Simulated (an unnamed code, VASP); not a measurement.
## BAs in two plane-wave programs

One calculation is typed for both programs; each brings its own data sets. How far apart do they land? The cell is taken from a series of runs on this material, whose earlier steps may have relaxed, scaled, displaced or heated it; both programs get it as it stands.

Method: plane waves, with VASP 6.6.1 beside it; PBE, in the unnamed code.

## (1) Starting point

The structure is trigonal, space group R3m (No. 160). Conventional cell: a = 3.469 Å, b = 3.469 Å, c = 8.296 Å, α = 90.00°, β = 90.00°, γ = 120.00°. Nearest to B lie 4 As at 2.08 to 2.12 Å. Nearest to As lie 4 B at 2.08 to 2.12 Å. Farther neighbours are not listed.

As a file:

```xyz
2
Lattice="-0.0386 2.4142 2.4142 2.4142 -0.0386 2.4142 2.4142 2.4142 -0.0386" Properties=species:S:1:pos:R:3 pbc="T T T"
B     0.0030    0.0030    0.0030
As    3.5893    3.5893    3.5893
```

## (2) VASP: zone-centre phonons, PBE, pair 1

Second derivatives magnify differences that forces hide, and they need a tight electronic threshold.

Lines of VASP's logs that name or quote its potential files are left out.

File INCAR:

```
SYSTEM = BAs
PREC = Accurate
ENCUT = 500
EDIFF = 1E-08
NELM = 120
ISMEAR = 0
SIGMA = 0.01
LREAL = .FALSE.
ALGO = Normal
GGA = PE
NBANDS = 10
LORBIT = 11
LWAVE = .FALSE.
LCHARG = .FALSE.
ISIF = 2
IBRION = 8
LEPSILON = .TRUE.
LASPH = .TRUE.
GGA_COMPAT = .FALSE.
EFERMI = MIDGAP
KPAR = 2
```

File POSCAR:

```
BAs
1.0
   -0.0385930014      2.4141642902      2.4141642902
    2.4141642902     -0.0385930014      2.4141642902
    2.4141642902      2.4141642902     -0.0385930014
B As
1 1
Direct
    0.0006216099      0.0006216099      0.0006216099
    0.7493783901      0.7493783901      0.7493783901
```

File KPOINTS:

```
Automatic mesh
0
Gamma
12 12 12
0 0 0
```

Potentials, in the order of the species: B and As (PBE family, release 64).

Run with:

```
> mpirun -np 2 vasp_std
```

Numbers of over 12 decimals in the logs are rounded to 6 here.

What it wrote:

```text
[banner, memory and clock lines left out]
running    2 mpi-ranks, on    1 nodes
 distrk:  each k-point on    1 cores,    2 groups
 distr:  one band on    1 cores,    1 groups

 POSCAR found type information on POSCAR B As
 POSCAR found :  2 types and       2 ions
 LDA part: xc-table for (Slater+PW92), standard interpolation
 POSCAR, INCAR and KPOINTS ok, starting setup
 FFT: planning ... GRIDC
 FFT: planning ... GRID_SOFT
 FFT: planning ... GRID
 WAVECAR not read
 entering main loop
       N       E                     dE             d eps       ncg     rms          rms(c)
DAV:   1     0.119306513224E+02    0.11931E+02   -0.36784E+03  3788   0.679E+02
DAV:   2    -0.112698980040E+02   -0.23201E+02   -0.22384E+02  5168   0.104E+02
DAV:   3    -0.119291740873E+02   -0.65928E+00   -0.65825E+00  4548   0.174E+01
DAV:   4    -0.119311256364E+02   -0.19515E-02   -0.19514E-02  4654   0.105E+00
DAV:   5    -0.119311287387E+02   -0.31023E-05   -0.31023E-05  4436   0.412E-02    0.455E+00
DAV:   6    -0.114466483240E+02    0.48448E+00   -0.14769E+00  4076   0.515E+00    0.223E+00
DAV:   7    -0.113994057303E+02    0.47243E-01   -0.15549E-01  4700   0.210E+00    0.935E-01
DAV:   8    -0.113934007756E+02    0.60050E-02   -0.19592E-02  4228   0.837E-01    0.957E-02
DAV:   9    -0.113937117589E+02   -0.31098E-03   -0.77606E-04  4354   0.170E-01    0.530E-02
DAV:  10    -0.113938760155E+02   -0.16426E-03   -0.21850E-04  4166   0.950E-02    0.123E-02
DAV:  11    -0.113938822040E+02   -0.61885E-05   -0.70057E-06  4848   0.188E-02    0.975E-03
DAV:  12    -0.113938825793E+02   -0.37531E-06   -0.26032E-06  4180   0.993E-03    0.220E-03
DAV:  13    -0.113938826293E+02   -0.49958E-07   -0.75017E-08  4948   0.195E-03    0.902E-04
DAV:  14    -0.113938827378E+02   -0.10854E-06   -0.14666E-08  4148   0.884E-04    0.838E-05
DAV:  15    -0.113938827443E+02   -0.65359E-08   -0.43163E-10  2402   0.157E-04
   1 F= -.11393883E+02 E0= -.11393883E+02  d E =0.000000E+00
 Linear response reoptimize wavefunctions to high precision
DAV:   1    -0.113938827387E+02    0.56350E-08   -0.62184E-11  2732   0.583E-05
DAV:   2    -0.113938827387E+02   -0.10402E-10   -0.26219E-12  2284   0.113E-05
 Linear response G [H, r] |phi>, progress :
  Direction:   1
       N       E                     dE             d eps       ncg     rms
RMM:   1    -0.433962953027E+02   -0.43396E+02   -0.22269E+01  9601   0.458E+01
RMM:   2    -0.335912898329E+02    0.98050E+01   -0.30528E+00  6194   0.112E+01
RMM:   3    -0.335911174843E+02    0.17235E-03   -0.39886E-02  6517   0.977E-01
RMM:   4    -0.335901853250E+02    0.93216E-03   -0.14919E-03  6729   0.116E-01
RMM:   5    -0.335900844122E+02    0.10091E-03   -0.10027E-04  6686   0.143E-02
RMM:   6    -0.335900761418E+02    0.82703E-05   -0.10144E-05  6727   0.219E-03
RMM:   7    -0.335900751683E+02    0.97353E-06   -0.38354E-07  6180   0.441E-04
RMM:   8    -0.335900751914E+02   -0.23070E-07    0.23364E-07  5612   0.213E-04
RMM:   9    -0.335900752450E+02   -0.53650E-07   -0.27480E-06  4921   0.186E-04
RMM:  10    -0.335900752479E+02   -0.28258E-08   -0.44369E-06  4306   0.186E-04
RMM:  11    -0.335900752395E+02    0.83461E-08   -0.15974E-05  3723   0.186E-04
RMM:  12    -0.335900752403E+02   -0.76967E-09   -0.30585E-06  3244   0.187E-04
 Linear response G [H, r] |phi>, progress :
  Direction:   2
       N       E                     dE             d eps       ncg     rms
RMM:   1    -0.471518639094E+02   -0.47152E+02   -0.83061E+01  9773   0.443E+01
RMM:   2    -0.382954408351E+02    0.88564E+01   -0.22199E+00  6221   0.102E+01
RMM:   3    -0.383062446644E+02   -0.10804E-01   -0.29970E-02  6613   0.802E-01
RMM:   4    -0.383052149329E+02    0.10297E-02   -0.18020E-03  6732   0.928E-02
RMM:   5    -0.383050774010E+02    0.13753E-03   -0.15685E-04  6774   0.114E-02
RMM:   6    -0.383050643868E+02    0.13014E-04   -0.21684E-05  6734   0.178E-03
RMM:   7    -0.383050629158E+02    0.14710E-05   -0.68711E-06  6122   0.366E-04
RMM:   8    -0.383050627424E+02    0.17346E-06   -0.45103E-06  5625   0.183E-04
RMM:   9    -0.383050627037E+02    0.38734E-07   -0.23466E-06  5099   0.161E-04
RMM:  10    -0.383050627651E+02   -0.61405E-07   -0.15799E-06  4513   0.160E-04
RMM:  11    -0.383050626389E+02    0.12616E-06   -0.54312E-06  3858   0.160E-04
RMM:  12    -0.383050626618E+02   -0.22870E-07   -0.90506E-06  3289   0.161E-04
 Linear response G [H, r] |phi>, progress :
  Direction:   3
       N       E                     dE             d eps       ncg     rms
RMM:   1    -0.291316915985E+02   -0.29132E+02    0.87734E+01  9472   0.437E+01
RMM:   2    -0.249437548429E+02    0.41879E+01   -0.26389E+00  6214   0.104E+01
RMM:   3    -0.249435323366E+02    0.22251E-03   -0.36001E-02  6591   0.963E-01
RMM:   4    -0.249429861984E+02    0.54614E-03   -0.83778E-04  6779   0.115E-01
RMM:   5    -0.249429475778E+02    0.38621E-04   -0.57762E-05  6759   0.149E-02
RMM:   6    -0.249429432383E+02    0.43395E-05   -0.55662E-06  6793   0.220E-03
RMM:   7    -0.249429427473E+02    0.49107E-06   -0.73526E-07  6214   0.405E-04
RMM:   8    -0.249429426803E+02    0.67012E-07   -0.50480E-07  5673   0.157E-04
RMM:   9    -0.249429426487E+02    0.31597E-07   -0.12696E-06  5016   0.127E-04
RMM:  10    -0.249429425310E+02    0.11767E-06   -0.42331E-06  4295   0.127E-04
[...]
RMM:   2    -0.748225660404E+00   -0.21480E-01   -0.79072E-03 15823   0.440E-01    0.134E+00
RMM:   3    -0.739822159567E+00    0.84035E-02   -0.62298E-03 16199   0.465E-01    0.786E-01
RMM:   4    -0.778939056574E+00   -0.39117E-01   -0.93921E-03 15861   0.600E-01    0.845E-02
RMM:   5    -0.785126867282E+00   -0.61878E-02   -0.21943E-04 16231   0.980E-02    0.132E-02
RMM:   6    -0.785513094484E+00   -0.38623E-03   -0.40554E-06 16657   0.145E-02    0.659E-03
RMM:   7    -0.785815116072E+00   -0.30202E-03   -0.26750E-06 16151   0.120E-02    0.556E-04
RMM:   8    -0.785826995407E+00   -0.11879E-04   -0.14722E-08 17156   0.919E-04    0.221E-04
RMM:   9    -0.785826452028E+00    0.54338E-06   -0.53739E-09 16747   0.474E-04    0.827E-05
RMM:  10    -0.785827467345E+00   -0.10153E-05   -0.24315E-08 14086   0.656E-05    0.178E-05
RMM:  11    -0.785827514944E+00   -0.47599E-07   -0.84799E-08 12685   0.693E-05    0.260E-06
 change of polarisation eV/A/(eV/A) component  1 :     1.447     0.260    -0.312
 dielectric tensor                  component  1 :    10.084     1.635    -1.961
 Linear response to external field, progress :
  Direction:   2
       N       E                     dE             d eps       ncg     rms          rms(c)
RMM:   1    -0.726748198353E+00   -0.72675E+00   -0.33682E+00 21781   0.311E+00
RMM:   2    -0.748225967358E+00   -0.21478E-01   -0.78674E-03 15820   0.440E-01    0.134E+00
RMM:   3    -0.739821380223E+00    0.84046E-02   -0.62196E-03 16199   0.465E-01    0.786E-01
RMM:   4    -0.778941931474E+00   -0.39121E-01   -0.93838E-03 15857   0.600E-01    0.845E-02
RMM:   5    -0.785128843387E+00   -0.61869E-02   -0.21954E-04 16229   0.980E-02    0.132E-02
RMM:   6    -0.785514663538E+00   -0.38582E-03   -0.40085E-06 16651   0.145E-02    0.660E-03
RMM:   7    -0.785817130041E+00   -0.30247E-03   -0.26788E-06 16155   0.121E-02    0.558E-04
RMM:   8    -0.785828711758E+00   -0.11582E-04   -0.22868E-08 17156   0.912E-04    0.218E-04
RMM:   9    -0.785828115799E+00    0.59596E-06   -0.67902E-09 16687   0.471E-04    0.820E-05
RMM:  10    -0.785829127818E+00   -0.10120E-05   -0.51701E-09 14088   0.642E-05    0.177E-05
RMM:  11    -0.785829169791E+00   -0.41973E-07   -0.17905E-08 12650   0.678E-05    0.258E-06
 change of polarisation eV/A/(eV/A) component  2 :     0.146     1.447    -0.198
 dielectric tensor                  component  2 :     0.920    10.084    -1.245
 Linear response to external field, progress :
  Direction:   3
       N       E                     dE             d eps       ncg     rms          rms(c)
RMM:   1    -0.726964227857E+00   -0.72696E+00   -0.33703E+00 21769   0.311E+00
RMM:   2    -0.748227442257E+00   -0.21263E-01   -0.77538E-03 15817   0.439E-01    0.134E+00
RMM:   3    -0.739822130885E+00    0.84053E-02   -0.62098E-03 16198   0.465E-01    0.786E-01
RMM:   4    -0.778942061677E+00   -0.39120E-01   -0.93722E-03 15859   0.600E-01    0.845E-02
RMM:   5    -0.785127887172E+00   -0.61858E-02   -0.22002E-04 16226   0.980E-02    0.132E-02
RMM:   6    -0.785514193210E+00   -0.38631E-03   -0.40747E-06 16655   0.145E-02    0.661E-03
RMM:   7    -0.785816615123E+00   -0.30242E-03   -0.26743E-06 16154   0.121E-02    0.557E-04
RMM:   8    -0.785828453306E+00   -0.11838E-04   -0.12743E-08 17169   0.919E-04    0.220E-04
RMM:   9    -0.785827896361E+00    0.55695E-06   -0.21967E-09 16722   0.474E-04    0.826E-05
RMM:  10    -0.785828916874E+00   -0.10205E-05    0.75536E-09 14044   0.651E-05    0.178E-05
RMM:  11    -0.785828963592E+00   -0.46718E-07    0.11156E-07 12677   0.689E-05    0.260E-06
 change of polarisation eV/A/(eV/A) component  3 :     0.260    -0.312     1.447
 dielectric tensor                  component  3 :     1.631    -1.958    10.084
 Linear response DOF=           2
 Linear response progress:
  Degree of freedom:   1/  2
       N       E                     dE             d eps       ncg     rms          rms(c)
RMM:   1    -0.418398742138E-01   -0.41840E-01    0.52084E-03 22576   0.108E+00
RMM:   2    -0.392609448430E-01    0.25789E-02   -0.11749E-03 14905   0.216E-01    0.876E-02
RMM:   3    -0.393276791345E-01   -0.66734E-04   -0.12245E-04 15876   0.564E-02    0.474E-02
RMM:   4    -0.395589120865E-01   -0.23123E-03   -0.10582E-04 15522   0.539E-02    0.788E-03
RMM:   5    -0.395256696372E-01    0.33242E-04   -0.36676E-06 16329   0.904E-03    0.779E-04
RMM:   6    -0.395216678932E-01    0.40017E-05    0.55648E-08 16400   0.101E-03    0.319E-04
RMM:   7    -0.395213670826E-01    0.30081E-06    0.42154E-08 16515   0.306E-04    0.102E-04
RMM:   8    -0.395212993778E-01    0.67705E-07   -0.16633E-08 16590   0.161E-04    0.224E-05
RMM:   9    -0.395213388465E-01   -0.39469E-07   -0.22786E-09 16901   0.527E-05    0.433E-06
RMM:  10    -0.395213560528E-01   -0.17206E-07   -0.12269E-08 16934   0.120E-05    0.234E-06
RMM:  11    -0.395213579746E-01   -0.19218E-08   -0.13406E-08 15206   0.106E-05    0.145E-07
 first order change of Fermi-energy   0.19858E+01
 force on displaced ion       1 direction 1 : -15.031  -0.390  -0.390
 Born effective charge ion    1 direction 1 :  -0.366  -0.021  -0.021
 Linear response progress:
  Degree of freedom:   2/  2
       N       E                     dE             d eps       ncg     rms          rms(c)
RMM:   1    -0.390235073077E-01   -0.39024E-01    0.35816E-02 23124   0.114E+00
RMM:   2    -0.370926063422E-01    0.19309E-02   -0.78882E-04 15145   0.214E-01    0.921E-02
RMM:   3    -0.369596757750E-01    0.13293E-03   -0.17587E-05 16260   0.303E-02    0.548E-02
RMM:   4    -0.369414432966E-01    0.18232E-04   -0.11582E-05 15847   0.369E-02    0.370E-03
RMM:   5    -0.369444586146E-01   -0.30153E-05    0.62805E-06 16697   0.384E-03    0.134E-03
RMM:   6    -0.369431192484E-01    0.13394E-05    0.48682E-07 16230   0.174E-03    0.209E-04
RMM:   7    -0.369419492455E-01    0.11700E-05   -0.12552E-07 16915   0.236E-04    0.997E-05
RMM:   8    -0.369407682587E-01    0.11810E-05   -0.21029E-08 16484   0.211E-04    0.188E-05
RMM:   9    -0.369408230169E-01   -0.54758E-07    0.82672E-09 17405   0.370E-05    0.638E-06
RMM:  10    -0.369408525020E-01   -0.29485E-07    0.81023E-09 17386   0.156E-05    0.782E-07
RMM:  11    -0.369408518677E-01    0.63425E-09    0.52287E-09 14357   0.802E-06    0.227E-07
 first order change of Fermi-energy  -0.19856E+01
 force on displaced ion       2 direction 1 : -15.032  -0.391  -0.391
 Born effective charge ion    2 direction 1 :   0.359   0.021   0.021
 Born effective charges drift removed
 Linear response finished
```

Hardware: 2 MPI ranks of AMD EPYC 7R43 (Zen 3), shared host.

Parts of OUTCAR (step 2):

```text
ion  position               nearest neighbor table
   1  0.001  0.001  0.001-   2 2.08   2 2.12   2 2.12   2 2.12
   2  0.749  0.749  0.749-   1 2.08   1 2.12   1 2.12   1 2.12

  LATTYP: Found a trigonal (rhomboedric) cell.
 ALAT       =     3.4143619990
 COS(alpha) =     0.4839520911

 Subroutine GETGRP returns: Found  6 space group operations
 (whereof  6 operations were pure point group operations)

The static configuration has the point symmetry C_3v.

 Found    189 irreducible k-points:

   k-points           NKPTS =    189   k-points in BZ     NKDIM =    189   number of bands    NBANDS=     10

   dimension x,y,z NGX =    28 NGY =   28 NGZ =   28
   dimension x,y,z NGXF=    56 NGYF=   56 NGZF=   56

   ENCUT  =  500.0 eV  36.75 Ry    6.06 a.u.   6.23  6.23  6.23*2*pi/ulx,y,z

   NELECT =       8.0000    total number of electrons

 k-points in reciprocal lattice and weights: Automatic mesh
   0.00000000  0.00000000  0.00000000       0.001
   0.08333333  0.00000000  0.00000000       0.003
   0.16666667 -0.00000000 -0.00000000       0.003
   0.25000000  0.00000000  0.00000000       0.003
   0.33333333 -0.00000000 -0.00000000       0.003
   0.41666667  0.00000000  0.00000000       0.003
   0.50000000  0.00000000  0.00000000       0.002
   0.08333333  0.08333333  0.00000000       0.003
   0.16666667  0.08333333 -0.00000000       0.007
[...]
-0.41666667  0.50000000  0.41666667       0.003
   0.50000000  0.50000000  0.50000000       0.001

 average (electrostatic) potential at core
       1 -27.4770       2 -49.3219

  Total       -0.6789847     -0.6789847     -0.6789847      0.3872185      0.3872185      0.3872185
  in kB      -37.7528630    -37.7528630    -37.7528630     21.5300959     21.5300959     21.5300959
  external PRESSURE =     -37.7528630 kB  Pullay stress =       0.0000000 kB

  energy-cutoff  :      500.00
  volume of cell :       28.82
      direct lattice vectors                 reciprocal lattice vectors
    -0.038593001  2.414164290  2.414164290    -0.202209686  0.205494739  0.205494739
     2.414164290 -0.038593001  2.414164290     0.205494739 -0.202209686  0.205494739
     2.414164290  2.414164290 -0.038593001     0.205494739  0.205494739 -0.202209686

 POSITION                                       TOTAL-FORCE (eV/Angst)
 -----------------------------------------------------------------------------------
      0.00298      0.00298      0.00298         0.003472      0.003472      0.003472
      3.58932      3.58932      3.58932        -0.003472     -0.003472     -0.003472
 -----------------------------------------------------------------------------------
    total drift:                               -0.000028     -0.000028     -0.000028

 MACROSCOPIC STATIC DIELECTRIC TENSOR (including local field effects in DFT)
 ------------------------------------------------------
          10.084408    -0.163025    -0.163025
          -0.163025    10.084408    -0.163025
          -0.163025    -0.163025    10.084408
 ------------------------------------------------------

 PIEZOELECTRIC TENSOR (including local field effects)  for field in x, y, z        (C/m^2)
          XX          YY          ZZ          XY          YZ          ZX
  --------------------------------------------------------------------------------
  x    -0.01434    -0.00908    -0.00908    -0.01620    -0.01645    -0.01620
  y    -0.00908    -0.01434    -0.00908    -0.01620    -0.01620    -0.01645
  z    -0.00908    -0.00908    -0.01434    -0.01645    -0.01620    -0.01620

 BORN EFFECTIVE CHARGES (including local field effects) (in |e|, cummulative output)
 ---------------------------------------------------------------------------------
 ion    1
    1    -0.36283    -0.02056    -0.02056
    2    -0.02056    -0.36283    -0.02056
    3    -0.02056    -0.02056    -0.36283
 ion    2
    1     0.36283     0.02056     0.02056
    2     0.02056     0.36283     0.02056
    3     0.02056     0.02056     0.36283

 Eigenvectors and eigenvalues of the dynamical matrix
 ----------------------------------------------------

   1 f  =   20.224208 THz   127.072444 2PiTHz  674.606951 cm-1    83.640564 meV
             X         Y         Z           dx          dy          dz
      0.002977  0.002977  0.002977    -0.539718   -0.539718   -0.539718
      3.589324  3.589324  3.589324     0.205032    0.205032    0.205032

   2 f  =   19.461593 THz   122.280798 2PiTHz  649.168881 cm-1    80.486647 meV
             X         Y         Z           dx          dy          dz
      0.002977  0.002977  0.002977     0.763281   -0.382821   -0.380460
      3.589324  3.589324  3.589324    -0.289942    0.145420    0.144523

   3 f  =   19.461593 THz   122.280798 2PiTHz  649.168881 cm-1    80.486647 meV
             X         Y         Z           dx          dy          dz
      0.002977  0.002977  0.002977    -0.001363   -0.660339    0.661703
      3.589324  3.589324  3.589324     0.000518    0.250838   -0.251356

   4 f/i=    0.000022 THz     0.000135 2PiTHz    0.000717 cm-1     0.000089 meV
             X         Y         Z           dx          dy          dz
      0.002977  0.002977  0.002977    -0.125993    0.289148   -0.163154
      3.589324  3.589324  3.589324    -0.331681    0.761190   -0.429508

   5 f/i=    0.000022 THz     0.000135 2PiTHz    0.000717 cm-1     0.000089 meV
             X         Y         Z           dx          dy          dz
      0.002977  0.002977  0.002977     0.261137   -0.021455   -0.239682
      3.589324  3.589324  3.589324     0.687450   -0.056481   -0.630969

   6 f/i=    0.000409 THz     0.002571 2PiTHz    0.013648 cm-1     0.001692 meV
             X         Y         Z           dx          dy          dz
      0.002977  0.002977  0.002977     0.205032    0.205032    0.205032
      3.589324  3.589324  3.589324     0.539718    0.539718    0.539718

 MACROSCOPIC STATIC DIELECTRIC TENSOR IONIC CONTRIBUTION
 ------------------------------------------------------
           0.055100     0.004852     0.004852
           0.004852     0.055100     0.004852
           0.004852     0.004852     0.055100
 ------------------------------------------------------

 ELASTIC MODULI CONTR FROM IONIC RELAXATION (kBar)
 Direction    XX          YY          ZZ          XY          YZ          ZX
 --------------------------------------------------------------------------------
 XX          -2.3474     -2.1730     -2.1730     -9.0778    -12.8699     -9.2095
 YY          -2.1730     -2.3474     -2.1730     -9.2095     -9.0778    -12.8699
 ZZ          -2.1730     -2.1730     -2.3474    -12.8699     -9.2095     -9.0778
 XY          -9.0778     -9.2095    -12.8699   -101.4959    -21.7683    -21.7683
 YZ         -12.8699     -9.0778     -9.2095    -21.7683   -101.4959    -21.7683
 ZX          -9.2095    -12.8699     -9.0778    -21.7683    -21.7683   -101.4959
 --------------------------------------------------------------------------------

 PIEZOELECTRIC TENSOR IONIC CONTR  for field in x, y, z        (C/m^2)
          XX          YY          ZZ          XY          YZ          ZX
  --------------------------------------------------------------------------------
  x     0.00839     0.00560     0.00560     0.00951     0.07009     0.01162
  y     0.00560     0.00839     0.00560     0.01162     0.00951     0.07009
  z     0.00560     0.00560     0.00839     0.07009     0.01162     0.00951
```

(Continued in part 2 of 2.)

[Lines on the potential files, build, host, timing and source positions are cut from VASP's logs without a mark.]

[Logs are printed without paths, hosts, clocks, repeated set-up lines and the standing remarks that a program may print on its own settings, such as how far it seeks lower states.]

[Hosts, paths, dates, database ids (printed as entryN), source tags and the programs' standing remarks are cut or masked in the printed files.]

[VASP runs that did not converge can be left out without a line of their own.]
